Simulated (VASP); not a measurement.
# CaHg (P4mm) in VASP: single point with PBEsol

Aim: the single point of CaHg with PBEsol.

All numbers are computed with VASP 6.6.1; they aren't measurements. Logs are shortened: lines on timing, memory, paths and dates and some standing lists are left out, and cuts for length are marked.

## (1) The cell of the first run

It takes space group P4mm (No. 99, tetragonal). The conventional cell has a = 3.755 Å, b = 3.755 Å, c = 3.755 Å, α = 90.00°, β = 90.00°, γ = 90.00°. Within 4.2 Å of Ca (site symmetry 4mm) lie 8 Hg at 3.19 to 3.31 Å and 6 Ca at 3.75 Å. Hg (site symmetry 4mm) has 8 Ca at 3.19 to 3.31 Å and 6 Hg at 3.75 Å within 4.2 Å.

## (2) Single point, PBEsol

Input file INCAR:

```
  PREC = Accurate
  ENCUT = 520
  EDIFF = 1E-6
  ISMEAR = 0
  SIGMA = 0.15
  LREAL = F
  LASPH = T
  NELM = 100
  ALGO = Fast
  ISIF = 2
  LWAVE = F
  LCHARG = F
  GGA = PS
  NBANDS = 18
```

Input file KPOINTS:

```
Automatic mesh
0
Gamma
  12 12 12
```

Input file POSCAR:

```
CaHg
1.0
    3.7546546800      0.0000000000      0.0000000000
    0.0000000000      3.7546546800      0.0000000000
    0.0000000000      0.0000000000      3.7546546800
Ca Hg
1 1
Direct
    0.0000000000      0.0000000000      0.0000000000
    0.5266336078      0.5000000000      0.5000000000
```

Potentials or basis: VASP PAW PBE potentials, release 64 (Ca_sv, Hg).

Started as:

```sh
cat potpaw_PBE.64/Ca_sv/POTCAR potpaw_PBE.64/Hg/POTCAR > POTCAR
mpirun -np 1 vasp_std > vasp.out
```

OUTCAR:

```text
PREC = Accurate
   ENCUT = 520
   EDIFF = 1E-6
   ISMEAR = 0
   LREAL = F
   LASPH = T
   NELM = 100
   ISIF = 2
   GGA = PS

 ion  position               nearest neighbor table
   1  0.000  0.000  0.000-   2 3.19   2 3.19   2 3.19   2 3.19   2 3.31   2 3.31   2 3.31   2 3.31

   2  0.527  0.500  0.500-   1 3.19   1 3.19   1 3.19   1 3.19   1 3.31   1 3.31   1 3.31   1 3.31

  LATTYP: Found a simple cubic cell.
 ALAT       =     3.7546546800

  Lattice vectors:

 A1 = (   3.7546546800,   0.0000000000,   0.0000000000)
 A2 = (   0.0000000000,   3.7546546800,   0.0000000000)
 A3 = (   0.0000000000,   0.0000000000,   3.7546546800)

Analysis of symmetry for initial positions (statically):
=====================================================================
 Subroutine PRICEL returns:
 Original cell was already a primitive cell.

 Routine SETGRP: Setting up the symmetry group for a
 simple cubic supercell.

 Subroutine GETGRP returns: Found  8 space group operations
 (whereof  8 operations were pure point group operations)
 out of a pool of 48 trial point group operations.

The static configuration has the point symmetry C_4v.

Analysis of symmetry for dynamics (positions and initial velocities):
=====================================================================
 Subroutine PRICEL returns:
 Original cell was already a primitive cell.

 Routine SETGRP: Setting up the symmetry group for a
 simple cubic supercell.

 Subroutine GETGRP returns: Found  8 space group operations
 (whereof  8 operations were pure point group operations)
 out of a pool of 48 trial point group operations.

The dynamic configuration has the point symmetry C_4v.

 Subroutine INISYM returns: Found  8 space group operations
 (whereof  8 operations are pure point group operations),
 and found     1 'primitive' translations

----------------------------------------------------------------------------------------

                                     Primitive cell

  volume of cell :      52.9310

  direct lattice vectors                    reciprocal lattice vectors
     3.754654680  0.000000000  0.000000000     0.266336078  0.000000000  0.000000000
     0.000000000  3.754654680  0.000000000     0.000000000  0.266336078  0.000000000
     0.000000000  0.000000000  3.754654680     0.000000000  0.000000000  0.266336078

  length of vectors
     3.754654680  3.754654680  3.754654680     0.266336078  0.266336078  0.266336078

  position of ions in fractional coordinates (direct lattice)
     0.000000000  0.000000000  0.000000000
     0.526633608  0.500000000  0.500000000

  ion indices of the primitive-cell ions
   primitive index   ion index
                 1           1
                 2           2

----------------------------------------------------------------------------------------

 KPOINTS: Automatic mesh

Automatic generation of k-mesh.
 Grid dimensions read from file:
 generate k-points for:   12   12   12

 Generating k-lattice:

  Cartesian coordinates                     Fractional coordinates (reciprocal lattice)
     0.022194673  0.000000000  0.000000000     0.083333333  0.000000000  0.000000000
     0.000000000  0.022194673  0.000000000     0.000000000  0.083333333  0.000000000
     0.000000000  0.000000000  0.022194673     0.000000000  0.000000000  0.083333333

  Length of vectors
     0.022194673  0.022194673  0.022194673

  Shift w.r.t. Gamma in fractional coordinates (k-lattice)
     0.000000000  0.000000000  0.000000000

 Subroutine IBZKPT returns following result:
 ===========================================

 Found    196 irreducible k-points:

 Following reciprocal coordinates:
            Coordinates               Weight
  0.000000  0.000000  0.000000      1.000000
  0.083333  0.000000  0.000000      2.000000
  0.000000  0.083333  0.000000      4.000000
  0.166667  0.000000  0.000000      2.000000
  0.000000  0.166667  0.000000      4.000000
  0.250000  0.000000  0.000000      2.000000
[... 16 lines left out ...]
  0.000000  0.333333  0.083333      8.000000
  0.083333  0.000000  0.333333      8.000000
 [... further k-points ...]
   k-points           NKPTS =    196   k-points in BZ     NKDIM =    196   number of bands    NBANDS=     18
   number of dos      NEDOS =    301   number of ions     NIONS =      2
   total plane-waves  NPLWV =  21952
   dimension x,y,z NGX =    28 NGY =   28 NGZ =   28
   dimension x,y,z NGXF=    56 NGYF=   56 NGZF=   56
   ions per type =               1   1
   NGX,Y,Z   is equivalent  to a cutoff of  12.40, 12.40, 12.40 a.u.
   NGXF,Y,Z  is equivalent  to a cutoff of  24.80, 24.80, 24.80 a.u.
 SYSTEM =  unknown system
   PREC   = accura    normal or accurate (medium, high low for compatibility)
   ISTART =      0    job   : 0-new  1-cont  2-samecut
   ICHARG =      2    charge: 1-file 2-atom 10-const
   ISPIN  =      1    spin polarized calculation?
   LNONCOLLINEAR =      F non collinear calculations
   LSORBIT =      F    spin-orbit coupling
   LASPH  =      T    aspherical Exc in radial PAW
   ENCUT  =  520.0 eV  38.22 Ry    6.18 a.u.   6.98  6.98  6.98*2*pi/ulx,y,z
   NELM   =    100;   NELMIN=  2; NELMDL= -5     # of ELM steps
   EDIFF  = 0.1E-05   stopping-criterion for ELM
   LREAL  =      F    real-space projection
   EDIFFG = 0.1E-04   stopping-criterion for IOM
   NSW    =      0    number of steps for IOM
   IBRION =     -1    ionic relax: 0-MD 1-quasi-New 2-CG
   NFREE  =      0    steps in history (QN), initial steepest desc. (CG)
   ISIF   =      2    stress and relaxation
   ISYM   =      2    0-nonsym 1-usesym 2-fastsym
   POTIM  = 0.5000    time-step for ionic-motion
   TEBEG  =    0.0;   TEEND  =   0.0 temperature during run
   PSTRESS=    0.0 pullay stress
   NELECT =      22.0000    total number of electrons
   NUPDOWN=      -1.0000    fix difference up-down
   EMIN   =  10.00;   EMAX   =-10.00  energy-range for DOS
   EFERMI =   0.00;   METHOD = LEGACY
   ISMEAR =     0;   SIGMA  =   0.15  broadening in eV -4-tet -1-fermi 0-gaus
   EFERMI_NEDOS =   21; number of points for ismear=-14 and -15
   IALGO  =     68    algorithm
   IMIX   =      4    mixing-type and parameters
     AMIX     =   0.40;   BMIX     =  1.00
     AMIX_MAG =   1.60;   BMIX_MAG =  1.00
  volume/ion in A,a.u.               =      26.47       178.60
  Fermi-wavevector in a.u.,A,eV,Ry     =   1.221741  2.308755 20.308742  1.492650
  Thomas-Fermi vector in A             =   2.356912
   LORBIT       =      0    0 simple, 1 ext, 2 COOP (PROOUT), +10 PAW based schemes
   GGA     = PS    functional components
   LHFCALC =     F    Hartree Fock is set to
   AEXX    =    0.0000 exact exchange contribution
   IVDW    =     0    specifies the selected vdW correction
   LEPSILON=     F    determine dielectric tensor
   LRPA    =     F    only Hartree local field effects (RPA)
 non-spin polarized calculation
 RMM-DIIS sequential band-by-band and
 Gauss-broadening in eV      SIGMA  =   0.15
  energy-cutoff  :      520.00
  volume of cell :       52.93
 maximum number of plane-waves:      1452
 NGX is ok and might be reduce to    28
   NGX = 13   NGY = 13   NGZ = 13

 number of electron      21.9999999 magnetization

 Free energy of the ion-electron system (eV)
  ---------------------------------------------------
  ext. energy  EPLUGINS =         0.00000000
  ---------------------------------------------------
  free energy    TOTEN  =        -3.92835337 eV

  energy without entropy =       -3.91455105  energy(sigma->0) =       -3.92145221

 E-fermi :   3.1517     XC(G=0):  -9.9345

 val. band max:        3.1463664303   @ k =   0.3333   0.4167   0.3333
 cond. band min:       3.1520180406   @ k =   0.4167   0.3333   0.3333
 fundamental gap:      0.0056516103
 Fermi energy:         3.1516682032

 k-point     1 :       0.0000    0.0000    0.0000
  band No.  band energies     occupation
      1     -37.9921      2.00000
      2     -19.0397      2.00000
      3     -19.0397      2.00000
      4     -19.0397      2.00000
      5      -4.3357      2.00000
      6      -4.3307      2.00000
[... 10 lines left out ...]
     17       7.6780      0.00000
     18       7.6781      0.00000

 k-point     2 :       0.0833    0.0000    0.0000
  band No.  band energies     occupation
      1     -37.9915      2.00000
      2     -19.0490      2.00000
      3     -19.0391      2.00000
      4     -19.0391      2.00000
      5      -4.3297      2.00000
      6      -4.3075      2.00000
[... 10 lines left out ...]
     17       8.3038      0.00000
     18       8.3038      0.00000

 k-point     3 :       0.0000    0.0833    0.0000
  band No.  band energies     occupation
      1     -37.9915      2.00000
      2     -19.0489      2.00000
      3     -19.0391      2.00000
      4     -19.0391      2.00000
      5      -4.3264      2.00000
      6      -4.3099      2.00000
[... 10 lines left out ...]
     17       8.3113      0.00000
     18       8.3264      0.00000

 k-point     4 :       0.1667    0.0000    0.0000
  band No.  band energies     occupation
      1     -37.9899      2.00000
      2     -19.0740      2.00000
      3     -19.0374      2.00000
      4     -19.0374      2.00000
      5      -4.3131      2.00000
      6      -4.2556      2.00000
[... 10 lines left out ...]
     17       9.0988      0.00000
     18       9.0990      0.00000

 k-point     5 :       0.0000    0.1667    0.0000
  band No.  band energies     occupation
      1     -37.9899      2.00000
      2     -19.0740      2.00000
      3     -19.0374      2.00000
      4     -19.0374      2.00000
      5      -4.3099      2.00000
      6      -4.2569      2.00000
[... 10 lines left out ...]
     17       9.1098      0.00000
     18       9.1135      0.00000

 k-point     6 :       0.2500    0.0000    0.0000
  band No.  band energies     occupation
      1     -37.9876      2.00000
      2     -19.1079      2.00000
      3     -19.0351      2.00000
      4     -19.0351      2.00000
      5      -4.2902      2.00000
      6      -4.1896      2.00000
[... 10 lines left out ...]
     17       9.9823      0.00000
     18       9.9823      0.00000

 k-point     7 :       0.0000    0.2500    0.0000
  band No.  band energies     occupation
      1     -37.9876      2.00000
      2     -19.1080      2.00000
      3     -19.0351      2.00000
      4     -19.0351      2.00000
      5      -4.2873      2.00000
      6      -4.1900      2.00000
[... 10 lines left out ...]
     17       9.9843      0.00000
     18       9.9964      0.00000

 k-point     8 :       0.3333    0.0000    0.0000
  band No.  band energies     occupation
      1     -37.9854      2.00000
      2     -19.1415      2.00000
      3     -19.0328      2.00000
      4     -19.0328      2.00000
      5      -4.2670      2.00000
      6      -4.1248      2.00000
[... 10 lines left out ...]
     17      10.9458      0.00000
     18      10.9473      0.00000
[... 229 lines left out ...]
     17       9.4149      0.00000
     18      10.1013      0.00000

 k-point    20 :       0.0000    0.2500    0.0833
  band No.  band energies     occupation
      1     -37.9871      2.00000
      2     -19.1069      2.00000
      3     -19.0437      2.00000
      4     -19.0343      2.00000
      5      -4.2698      2.00000
      6      -4.1650      2.00000
[... 10 lines left out ...]
     17       9.4237      0.00000
     18      10.1049      0.00000

 k-point    21 :       0.0833    0.0000    0.2500
  band No.  band energies     occupation
      1     -37.9871      2.00000
      2     -19.1069      2.00000
      3     -19.0437      2.00000
      4     -19.0344      2.00000
      5      -4.2713      2.00000
      6      -4.1637      2.00000
[... 10 lines left out ...]
     17       9.4141      0.00000
     18      10.1130      0.00000

 k-point    22 :       0.3333    0.0833    0.0000
  band No.  band energies     occupation
      1     -37.9848      2.00000
      2     -19.1402      2.00000
      3     -19.0412      2.00000
      4     -19.0320      2.00000
      5      -4.2507      2.00000
      6      -4.0999      2.00000
[... 10 lines left out ...]
     17      10.1267      0.00000
     18      11.0076      0.00000

 k-point    23 :       0.0000    0.3333    0.0833
  band No.  band energies     occupation
      1     -37.9848      2.00000
      2     -19.1404      2.00000
      3     -19.0412      2.00000
      4     -19.0319      2.00000
      5      -4.2477      2.00000
      6      -4.1002      2.00000
[... 10 lines left out ...]
     17      10.1367      0.00000
     18      10.9861      0.00000

 k-point    24 :       0.0833    0.0000    0.3333
  band No.  band energies     occupation
      1     -37.9848      2.00000
      2     -19.1404      2.00000
      3     -19.0411      2.00000
      4     -19.0320      2.00000
      5      -4.2489      2.00000
      6      -4.0991      2.00000
[... 10 lines left out ...]
     17      10.1133      0.00000
     18      11.0240      0.00000

 [... further k-points ...]

------------------------ aborting loop because EDIFF is reached ----------------------------------------

  FORCE on cell =-STRESS in cart. coord.  units (eV):
  Direction    XX          YY          ZZ          XY          YZ          ZX
  --------------------------------------------------------------------------------------
  -------------------------------------------------------------------------------------
  Total       -0.3259312     -0.3062491     -0.3062491     -0.0000000      0.0000000      0.0000000
  in kB       -9.8656696     -9.2699063     -9.2699063     -0.0000000      0.0000000      0.0000000
  external PRESSURE =      -9.4684940 kB  Pullay stress =       0.0000000 kB

 VOLUME and BASIS-vectors are now :
 -----------------------------------------------------------------------------
  energy-cutoff  :      520.00
  volume of cell :       52.93
      direct lattice vectors                 reciprocal lattice vectors
     3.754654680  0.000000000  0.000000000     0.266336078  0.000000000  0.000000000
     0.000000000  3.754654680  0.000000000     0.000000000  0.266336078  0.000000000
     0.000000000  0.000000000  3.754654680     0.000000000  0.000000000  0.266336078

 POSITION                                       TOTAL-FORCE (eV/Angst)
 -----------------------------------------------------------------------------------
      0.00000      0.00000      0.00000         0.194673      0.000000      0.000000
      1.97733      1.87733      1.87733        -0.194673      0.000000     -0.000000
 -----------------------------------------------------------------------------------
    total drift:                               -0.000425      0.000000      0.000000

  FREE ENERGIE OF THE ION-ELECTRON SYSTEM (eV)
  ---------------------------------------------------
  free  energy   TOTEN  =        -3.9283533661 eV

  energy  without entropy=       -3.9145510475  energy(sigma->0) =       -3.92145221
```

It took 3.7 min on 1 thread of Intel Xeon 8259CL, shared host; peak memory 0.31 GiB.

What came out:

```yaml
Free_energy: -3.9284 eV
Pressure: -0.9 GPa
Largest_force: 0.195 eV/Å
Band_gap_on_the_k_mesh: zero (bands 11 and 12 overlap by 2.45 eV)
```

Forces on the atoms (eV/Å):
```
Ca   0.195  0.000  0.000
Hg  -0.195  0.000  0.000
```

Levels at points of the mesh, in eV from the Fermi level:
```
           k point  band 9  band 10  band 11  band 12  band 13  band 14
(0.00, 0.00, 0.00)   -6.99    -6.99     1.72     1.76     4.34     4.34
(0.50, 0.00, 0.00)   -6.96    -4.91    -2.82     1.71     2.28     2.28
(0.00, 0.50, 0.00)   -6.96    -4.91    -2.82     1.71     2.28     2.30
(0.50, 0.50, 0.00)   -6.69    -3.95    -0.48    -0.48     1.65     3.74
(0.00, 0.50, 0.50)   -6.69    -3.97    -0.48    -0.48     1.64     3.74
(0.50, 0.50, 0.50)   -6.68    -1.86    -0.73    -0.73    -0.69     5.03
```

Caveat: the cell differs from its parent crystal (all Hg atoms moved -0.100 Å, as atom 2 towards its neighbour atom 2 (Hg) at 3.755 Å); the PAW data sets were made with another functional, which shifts forces and pressure a little; spin-orbit coupling is left out, which moves the levels of the heavy elements.
